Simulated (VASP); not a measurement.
# LiHfSe2 (P-3m1) in VASP: notebook

One crystal, LiHfSe2, is run at these levels: r2SCAN; tasks: single point.

All numbers are computed with VASP 6.6.1; they aren't measurements. Logs are shortened: lines on timing, memory, paths and dates and some standing lists are left out, and cuts for length are marked.

## Step 1: The crystal as given

Symmetry: P-3m1, No. 164, trigonal system. Conventional cell: a = 3.706 Å, b = 3.706 Å, c = 6.600 Å, α = 90.00°, β = 90.00°, γ = 120.00°. Li (site symmetry -3m) is surrounded by 6 Se at 2.71 Å. Hf (site symmetry -3m) has 6 Se at 2.70 Å as nearest neighbours. Around Se (site symmetry 3m) lie 3 Hf at 2.70 Å and 3 Li at 2.71 Å.

The cell comes from a database or a generator and needn't be the stable form of this composition.

## Step 2: Single point, r2SCAN

The input, POSCAR:

```
LiHfSe2
1.0
    3.7059775173      0.0000000000      0.0000000000
   -1.8529887587      3.2094706758      0.0000000000
    0.0000000000      0.0000000000      6.5995639705
Li Hf Se
1 1 2
Direct
    0.0000000000      0.0000000000      0.5000000000
    0.0000000000      0.0000000000      0.0000000000
    0.3333333300      0.6666666700      0.2483033900
    0.6666666700      0.3333333300      0.7516966100
```

The input, INCAR.step1:

```
ALGO     = Normal         # electronic algorithm
EDIFF    = 1E-4           # SCF threshold, eV
ENCUT    = 520            # plane-wave cutoff, eV
GGA      = PE             # functional
ISMEAR   = 0              # smearing method
LASPH    = T              # aspherical terms in the spheres
LCHARG   = F              # write CHGCAR
LREAL    = F              # projectors in reciprocal space
LWAVE    = T              # write WAVECAR
NBANDS   = 20             # bands
NELM     = 100            # most SCF steps
PREC     = Accurate       # precision mode
SIGMA    = 0.1            # smearing width, eV
```

The input, INCAR.step2:

```
ALGO     = Normal         # electronic algorithm
EDIFF    = 1E-6           # SCF threshold, eV
ENCUT    = 520            # plane-wave cutoff, eV
ISIF     = 2              # what is computed and relaxed
ISMEAR   = 0              # smearing method
ISTART   = 1            
LASPH    = T              # aspherical terms in the spheres
LCHARG   = T              # write CHGCAR
LELF     = T              # ELF
LMIXTAU  = T            
LREAL    = F              # projectors in reciprocal space
LVHAR    = T            
LWAVE    = F              # write WAVECAR
METAGGA  = R2SCAN         # meta-GGA
NBANDS   = 20             # bands
NELM     = 100            # most SCF steps
PREC     = Accurate       # precision mode
SIGMA    = 0.1            # smearing width, eV
```

The input, KPOINTS:

```
k-points
0
Gamma
  15 15 6
```

Potentials or basis: VASP PAW PBE potentials, release 64 (Li_sv, Hf_pv, Se).

Command:

```bash
$ cat potpaw_PBE.64/Li_sv/POTCAR potpaw_PBE.64/Hf_pv/POTCAR potpaw_PBE.64/Se/POTCAR > POTCAR
$ cp INCAR.step1 INCAR
$ mpirun -np 1 vasp_std > vasp.out
$ cp INCAR.step2 INCAR
$ mpirun -np 1 vasp_std > vasp.out
```

OUTCAR:

```text
EDIFF = 1E-6
   ENCUT = 520
   ISIF = 2
   ISMEAR = 0
   ISTART = 1
   LASPH = T
   LREAL = F
   METAGGA = R2SCAN
   NELM = 100
   PREC = Accurate

 ion  position               nearest neighbor table
   1  0.000  0.000  0.500-
   2  0.000  0.000  0.000-   3 2.70   4 2.70   3 2.70   4 2.70   4 2.70   3 2.70
   3  0.333  0.667  0.248-   2 2.70   2 2.70   2 2.70
   4  0.667  0.333  0.752-   2 2.70   2 2.70   2 2.70

  LATTYP: Found a hexagonal cell.
 ALAT       =     3.7059775173
 C/A-ratio  =     1.7807889928

  Lattice vectors:

 A1 = (   3.7059775173,   0.0000000000,   0.0000000000)
 A2 = (  -1.8529887587,   3.2094706758,   0.0000000000)
 A3 = (   0.0000000000,   0.0000000000,   6.5995639705)

Analysis of symmetry for initial positions (statically):
=====================================================================
 Subroutine PRICEL returns:
 Original cell was already a primitive cell.

 Routine SETGRP: Setting up the symmetry group for a
 hexagonal supercell.

 Subroutine GETGRP returns: Found 12 space group operations
 (whereof 12 operations were pure point group operations)
 out of a pool of 24 trial point group operations.

The static configuration has the point symmetry D_3d.

Analysis of symmetry for dynamics (positions and initial velocities):
=====================================================================
 Subroutine PRICEL returns:
 Original cell was already a primitive cell.

 Routine SETGRP: Setting up the symmetry group for a
 hexagonal supercell.

 Subroutine GETGRP returns: Found 12 space group operations
 (whereof 12 operations were pure point group operations)
 out of a pool of 24 trial point group operations.

The dynamic configuration has the point symmetry D_3d.

 Subroutine INISYM returns: Found 12 space group operations
 (whereof 12 operations are pure point group operations),
 and found     1 'primitive' translations

----------------------------------------------------------------------------------------

                                     Primitive cell

  volume of cell :      78.4967

  direct lattice vectors                    reciprocal lattice vectors
     3.705977517  0.000000000  0.000000000     0.269834341  0.155788929  0.000000000
    -1.852988759  3.209470676  0.000000000     0.000000000  0.311577858  0.000000000
     0.000000000  0.000000000  6.599563971     0.000000000  0.000000000  0.151525162

  length of vectors
     3.705977517  3.705977517  6.599563971     0.311577858  0.311577858  0.151525162

  position of ions in fractional coordinates (direct lattice)
     0.000000000  0.000000000  0.500000000
     0.000000000  0.000000000  0.000000000
     0.333333330  0.666666670  0.248303390
     0.666666670  0.333333330  0.751696610

  ion indices of the primitive-cell ions
   primitive index   ion index
                 1           1
                 2           2
                 3           3
                 4           4

----------------------------------------------------------------------------------------

 KPOINTS: k-points

Automatic generation of k-mesh.
 Grid dimensions read from file:
 generate k-points for:   15   15    6

 Generating k-lattice:

  Cartesian coordinates                     Fractional coordinates (reciprocal lattice)
     0.017988956  0.010385929  0.000000000     0.066666667 -0.000000000  0.000000000
     0.000000000  0.020771857  0.000000000     0.000000000  0.066666667  0.000000000
     0.000000000  0.000000000  0.025254194     0.000000000  0.000000000  0.166666667

  Length of vectors
     0.020771857  0.020771857  0.025254194

  Shift w.r.t. Gamma in fractional coordinates (k-lattice)
     0.000000000  0.000000000  0.000000000

 Subroutine IBZKPT returns following result:
 ===========================================

 Found    146 irreducible k-points:

 Following reciprocal coordinates:
            Coordinates               Weight
  0.000000  0.000000  0.000000      1.000000
  0.066667 -0.000000  0.000000      6.000000
  0.133333  0.000000  0.000000      6.000000
  0.200000  0.000000  0.000000      6.000000
  0.266667  0.000000  0.000000      6.000000
  0.333333  0.000000  0.000000      6.000000
[... 16 lines left out ...]
  0.333333  0.200000  0.000000     12.000000
  0.400000  0.200000  0.000000      6.000000
 [... further k-points ...]
   k-points           NKPTS =    146   k-points in BZ     NKDIM =    146   number of bands    NBANDS=     20
   number of dos      NEDOS =    301   number of ions     NIONS =      4
   total plane-waves  NPLWV =  39200
   dimension x,y,z NGX =    28 NGY =   28 NGZ =   50
   dimension x,y,z NGXF=    56 NGYF=   56 NGZF=  100
   ions per type =               1   1   2
   NGX,Y,Z   is equivalent  to a cutoff of  12.56, 12.56, 12.60 a.u.
   NGXF,Y,Z  is equivalent  to a cutoff of  25.12, 25.12, 25.19 a.u.
 SYSTEM =  unknown system
   PREC   = accura    normal or accurate (medium, high low for compatibility)
[... 41 lines left out ...]
  energy-cutoff  :      520.00
  volume of cell :       78.50
 maximum number of plane-waves:      2140
   NGX = 13   NGY = 13   NGZ = 25

 number of electron      25.0000002 magnetization

 Free energy of the ion-electron system (eV)
  ---------------------------------------------------
  ext. energy  EPLUGINS =         0.00000000
  ---------------------------------------------------
  free energy    TOTEN  =       -82.08887476 eV

  energy without entropy =      -82.08067651  energy(sigma->0) =      -82.08477564

 E-fermi :   5.3357     XC(G=0): -10.4606

 val. band max:        5.3345562431   @ k =   0.3333   0.1333   0.0000
 cond. band min:       5.3448712532   @ k =   0.3333   0.2000   0.5000
 fundamental gap:      0.0103150101
 Fermi energy:         5.3357199014

 k-point     1 :       0.0000    0.0000    0.0000
  band No.  band energies     occupation
      1     -43.6445      2.00000
      2     -27.8979      2.00000
      3     -27.8972      2.00000
      4     -27.8972      2.00000
      5     -10.4423      2.00000
      6      -9.2788      2.00000
[... 12 lines left out ...]
     19       8.9052      0.00000
     20      11.9494      0.00000

 k-point     2 :       0.0667   -0.0000    0.0000
  band No.  band energies     occupation
      1     -43.6445      2.00000
      2     -27.9039      2.00000
      3     -27.8987      2.00000
      4     -27.8964      2.00000
      5     -10.3964      2.00000
      6      -9.2689      2.00000
[... 12 lines left out ...]
     19       9.4772      0.00000
     20      11.9831      0.00000

 k-point     3 :       0.1333    0.0000    0.0000
  band No.  band energies     occupation
      1     -43.6444      2.00000
      2     -27.9229      2.00000
      3     -27.9030      2.00000
      4     -27.8921      2.00000
      5     -10.2635      2.00000
      6      -9.2407      2.00000
[... 12 lines left out ...]
     19      10.2568      0.00000
     20      12.1487      0.00000

 k-point     4 :       0.2000    0.0000    0.0000
  band No.  band energies     occupation
      1     -43.6442      2.00000
      2     -27.9507      2.00000
      3     -27.9093      2.00000
      4     -27.8858      2.00000
      5     -10.0579      2.00000
      6      -9.1983      2.00000
[... 12 lines left out ...]
     19      10.7481      0.00000
     20      12.3179      0.00000

 k-point     5 :       0.2667    0.0000    0.0000
  band No.  band energies     occupation
      1     -43.6439      2.00000
      2     -27.9824      2.00000
      3     -27.9165      2.00000
      4     -27.8786      2.00000
      5      -9.8051      2.00000
      6      -9.1481      2.00000
[... 12 lines left out ...]
     19      10.5263      0.00000
     20      11.9025      0.00000
[... 353 lines left out ...]
      6      -9.0862      2.00000
[... 12 lines left out ...]
     19      11.3855      0.00000
     20      11.5684      0.00000

 k-point    22 :       0.2667    0.2000    0.0000
  band No.  band energies     occupation
      1     -43.6435      2.00000
      2     -28.0195      2.00000
      3     -27.9524      2.00000
      4     -27.8650      2.00000
      5      -9.2652      2.00000
      6      -9.0463      2.00000
[... 12 lines left out ...]
     19      11.4487      0.00000
     20      11.5317      0.00000

 k-point    23 :       0.3333    0.2000    0.0000
  band No.  band energies     occupation
      1     -43.6433      2.00000
      2     -28.0283      2.00000
      3     -27.9620      2.00000
      4     -27.8616      2.00000
      5      -9.1181      2.00000
      6      -9.0121      2.00000
[... 12 lines left out ...]
     19      11.2224      0.00000
     20      11.9821      0.00000

 k-point    24 :       0.4000    0.2000    0.0000
  band No.  band energies     occupation
      1     -43.6433      2.00000
      2     -28.0313      2.00000
      3     -27.9655      2.00000
      4     -27.8604      2.00000
      5      -9.0715      2.00000
      6      -8.9922      2.00000
[... 12 lines left out ...]
     19      11.1238      0.00000
     20      12.5525      0.00000

 [... further k-points ...]
[... 5 lines left out ...]
  --------------------------------------------------------------------------------------
  -------------------------------------------------------------------------------------
  Total        0.0011761      0.0011761      0.1026068     -0.0000000      0.0000000      0.0000000
  in kB        0.0240057      0.0240057      2.0942832     -0.0000000      0.0000000      0.0000000
  external PRESSURE =       0.7140982 kB  Pullay stress =       0.0000000 kB

 VOLUME and BASIS-vectors are now :
 -----------------------------------------------------------------------------
  energy-cutoff  :      520.00
  volume of cell :       78.50
      direct lattice vectors                 reciprocal lattice vectors
     3.705977517  0.000000000  0.000000000     0.269834341  0.155788929  0.000000000
    -1.852988759  3.209470676  0.000000000     0.000000000  0.311577858  0.000000000
     0.000000000  0.000000000  6.599563971     0.000000000  0.000000000  0.151525162

 POSITION                                       TOTAL-FORCE (eV/Angst)
 -----------------------------------------------------------------------------------
      0.00000      0.00000      3.29978        -0.000000      0.000000     -0.000000
      0.00000      0.00000      0.00000        -0.000000      0.000000     -0.000000
     -0.00000      2.13965      1.63869         0.000000      0.000000     -0.023303
      1.85299      1.06982      4.96087        -0.000000     -0.000000      0.023303
 -----------------------------------------------------------------------------------
    total drift:                                0.000000      0.000000      0.000000

  FREE ENERGIE OF THE ION-ELECTRON SYSTEM (eV)
  ---------------------------------------------------
  free  energy   TOTEN  =       -82.0888747641 eV

  energy  without entropy=      -82.0806765078  energy(sigma->0) =      -82.08477564
```

Wall time 5.3 min (1 thread of Intel Xeon 6975P-C (Granite Rapids), shared host); peak memory 0.37 GiB.

Results:

```yaml
Free_energy: -82.0889 eV
Largest_force: 0.023 eV/Å
Band_gap_on_the_k_mesh: none (metal or under the smearing width)
```

Forces in eV/Å, atoms in the order of the input:
```
Li   0.000  0.000  0.000
Hf   0.000  0.000  0.000
Se   0.000  0.000 -0.023
Se   0.000  0.000  0.023
```

Caveat: the cutoff is under 1.25 times the usual one of these potentials, so pressure, stress and relaxed cells hold a basis-set (Pulay) error; the PAW data sets were made with another functional, which shifts forces and pressure a little. Spin-orbit coupling is left out, which matters for the levels of Hf.

## Step 3: Single point, r2SCAN

POSCAR, as its differences from that of step 2:

```diff
@@ -10,3 +10,3 @@
     0.0000000000      0.0000000000      0.0000000000
-    0.3333333300      0.6666666700      0.2483033900
-    0.6666666700      0.3333333300      0.7516966100
+    0.3333333333      0.6666666667      0.2483033900
+    0.6666666667      0.3333333333      0.7516966100
```

The input, INCAR.step1:

```
PREC = Accurate
ENCUT = 520
ISMEAR = 0
SIGMA = 0.1
LREAL = False
LASPH = True
NELM = 100
NBANDS = 20
GGA = PE
ALGO = Normal
EDIFF = 1E-4
LWAVE = True
LCHARG = False
```

The input, INCAR.step2:

```
PREC = Accurate
ENCUT = 520
EDIFF = 1E-6
ISMEAR = 0
SIGMA = 0.1
LREAL = False
LASPH = True
NELM = 100
ALGO = Normal
ISIF = 2
LWAVE = False
LCHARG = False
METAGGA = R2SCAN
LMIXTAU = True
NBANDS = 20
ISTART = 1
```

The input, KPOINTS:

```
regular mesh
0
Gamma
  9 9 4
```

Potentials or basis: VASP PAW PBE potentials, release 64 (Li_sv, Hf_pv, Se).

Command:

```bash
$ cat potpaw_PBE.64/Li_sv/POTCAR potpaw_PBE.64/Hf_pv/POTCAR potpaw_PBE.64/Se/POTCAR > POTCAR
$ cp INCAR.step1 INCAR
$ mpirun -np 1 vasp_std > vasp.out
$ cp INCAR.step2 INCAR
$ mpirun -np 1 vasp_std > vasp.out
```

Wall time 1.8 min (1 thread of Intel Xeon 6975P-C (Granite Rapids), shared host); peak memory 0.24 GiB.

It converged, with:

```yaml
Free_energy: -82.0919 eV
Largest_force: 0.026 eV/Å
Band_gap_on_the_k_mesh: none (metal or under the smearing width)
```

Forces in eV/Å, atoms in the order of the input:
```
Li   0.000  0.000  0.000
Hf   0.000  0.000  0.000
Se   0.000  0.000 -0.026
Se   0.000  0.000  0.026
```

Levels at points of the mesh, in eV from the Fermi level:
```tsv
k point	band 9	band 10	band 11	band 12	band 13	band 14	band 15	band 16
(0.00, 0.00, 0.00)	-3.90	-2.67	-1.84	-1.84	0.12	0.61	0.61	2.95
(0.00, 0.00, 0.50)	-3.86	-3.86	-1.94	-1.94	0.55	0.55	0.70	3.55
```

Caveat: the cutoff is under 1.25 times the usual one of these potentials, so pressure, stress and relaxed cells hold a basis-set (Pulay) error; the PAW data sets were made with another functional, which shifts forces and pressure a little. Spin-orbit coupling is left out, which matters for the levels of Hf.

## Step 4: Single point, r2SCAN

POSCAR is that of step 3.

The input, INCAR.step1:

```
SYSTEM = LiHfSe2
PREC = Accurate ; ENCUT = 520
ISMEAR = 0 ; SIGMA = 0.1
LREAL = .False. ; LASPH = .True.
NELM = 80 ; NBANDS = 20
GGA = PE ; ALGO = Normal
EDIFF = 1E-4 ; LWAVE = .True.
LCHARG = .False.
```

The input, INCAR.step2:

```
SYSTEM = LiHfSe2
PREC = Accurate ; ENCUT = 520
EDIFF = 1E-6 ; ISMEAR = 0
SIGMA = 0.1 ; LREAL = .False.
LASPH = .True. ; NELM = 80
ALGO = Normal ; ISIF = 2
LWAVE = .False. ; LCHARG = .False.
METAGGA = R2SCAN ; LMIXTAU = .True.
NBANDS = 20 ; ISTART = 1
```

The input, KPOINTS:

```
regular mesh
0
Gamma
  3 3 1
  0 0 0
```

Command:

```bash
$ cat potpaw_PBE.64/Li_sv/POTCAR potpaw_PBE.64/Hf_pv/POTCAR potpaw_PBE.64/Se/POTCAR > POTCAR
$ cp INCAR.step1 INCAR
$ mpirun -np 1 vasp_std > vasp.out
$ cp INCAR.step2 INCAR
$ mpirun -np 1 vasp_std > vasp.out
```

It took 56 s on 1 thread of AMD EPYC 7R13 (Zen 3), shared host; peak memory 0.17 GiB.

It converged, with:

```yaml
Free_energy: -82.1121 eV
Largest_force: 0.039 eV/Å
Band_gap_on_the_k_mesh: none (metal or under the smearing width)
```

Forces in eV/Å, atoms in the order of the input:
```
Li   0.000  0.000  0.000
Hf   0.000  0.000  0.000
Se   0.000  0.000 -0.039
Se   0.000  0.000  0.039
```

Levels at points of the mesh, in eV from the Fermi level:
```tsv
k point	band 8	band 9	band 10	band 11	band 12	band 13	band 14	band 15	band 16	band 17
(0.00, 0.00, 0.00)	-3.35	-3.35	-2.10	-1.26	-1.26	0.66	1.15	1.15	3.51	3.75
```

Caveat: the k mesh is coarse (spacing up to 0.95 Å⁻¹), so the values aren't converged; the cutoff is under 1.25 times the usual one of these potentials, so pressure, stress and relaxed cells hold a basis-set (Pulay) error; the PAW data sets were made with another functional, which shifts forces and pressure a little. The run has no spin-orbit coupling, so splittings on Hf are missing.

## Step 5: Single point, r2SCAN

POSCAR is that of step 4.

The input, INCAR.step1:

```
SYSTEM = LiHfSe2
PREC = Accurate
ENCUT = 520
ISMEAR = 0
SIGMA = 0.1
LREAL = .FALSE.
LASPH = .TRUE.
NELM = 100
NBANDS = 20
GGA = PE
ALGO = Normal
EDIFF = 1E-4
LWAVE = .TRUE.
LCHARG = .FALSE.
```

The input, INCAR.step2:

```
SYSTEM = LiHfSe2
PREC = Accurate
ENCUT = 520
EDIFF = 1E-6
ISMEAR = 0
SIGMA = 0.1
LREAL = .FALSE.
LASPH = .TRUE.
NELM = 100
ALGO = Normal
ISIF = 2
LWAVE = .FALSE.
LCHARG = .TRUE.
METAGGA = R2SCAN
LMIXTAU = .TRUE.
LELF = .TRUE.
LVHAR = .TRUE.
NBANDS = 20
ISTART = 1
```

The input, KPOINTS:

```
Automatic mesh
0
G
  3 3 2
  0 0 0
```

Command:

```bash
$ cat potpaw_PBE.64/Li_sv/POTCAR potpaw_PBE.64/Hf_pv/POTCAR potpaw_PBE.64/Se/POTCAR > POTCAR
$ cp INCAR.step1 INCAR
$ mpirun -np 1 vasp_std > vasp.out
$ cp INCAR.step2 INCAR
$ mpirun -np 1 vasp_std > vasp.out
```

Run time: 72 s. Hardware: 1 thread of AMD EPYC 7R13 (Zen 3), shared host; peak memory 0.18 GiB.

Results (log left out):

```yaml
Free_energy: -82.0738 eV
Largest_force: 0.196 eV/Å
Band_gap_on_the_k_mesh: none (metal or under the smearing width)
```

Forces on the atoms (eV/Å):
```
Li   0.000  0.000  0.000
Hf   0.000  0.000  0.000
Se   0.000  0.000 -0.196
Se   0.000  0.000  0.196
```

Levels at points of the mesh, in eV from the Fermi level:
```csv
k point,band 10,band 11,band 12,band 13,band 14,band 15
"(0.00, 0.00, 0.00)",-2.06,-1.22,-1.22,0.69,1.18,1.18
"(0.00, 0.00, 0.50)",-3.26,-1.33,-1.33,1.12,1.12,1.28
```

Caveat: the k mesh is coarse (spacing up to 0.65 Å⁻¹), so the values aren't converged; the cutoff is under 1.25 times the usual one of these potentials, so pressure, stress and relaxed cells hold a basis-set (Pulay) error; the PAW data sets were made with another functional, which shifts forces and pressure a little. Spin-orbit coupling is left out, which matters for the levels of Hf.

## Step 6: The runs side by side

```tsv
k mesh	mesh quality	gap on the mesh (eV)	largest force (eV/Å)
15 × 15 × 6	not flagged	none	0.02
9 × 9 × 4	not flagged	none	0.03
3 × 3 × 1	coarse	none	0.04
3 × 3 × 2	coarse	none	0.20
```

Alike in all rows: task single point; level r2SCAN; potentials or basis VASP PAW PBE potentials, release 64 (Li_sv, Hf_pv, Se); no spin polarisation; cell as given; cutoff (eV) 520; smearing gaussian 0.1 eV.

Caveats: some runs use coarse meshes; the cutoff is under 1.25 times the usual one of these potentials, so pressure, stress and relaxed cells hold a basis-set (Pulay) error; the PAW data sets were made with another functional, which shifts forces and pressure a little.

Total energies depend on the potentials used, so only differences within one code and one set of settings carry meaning.
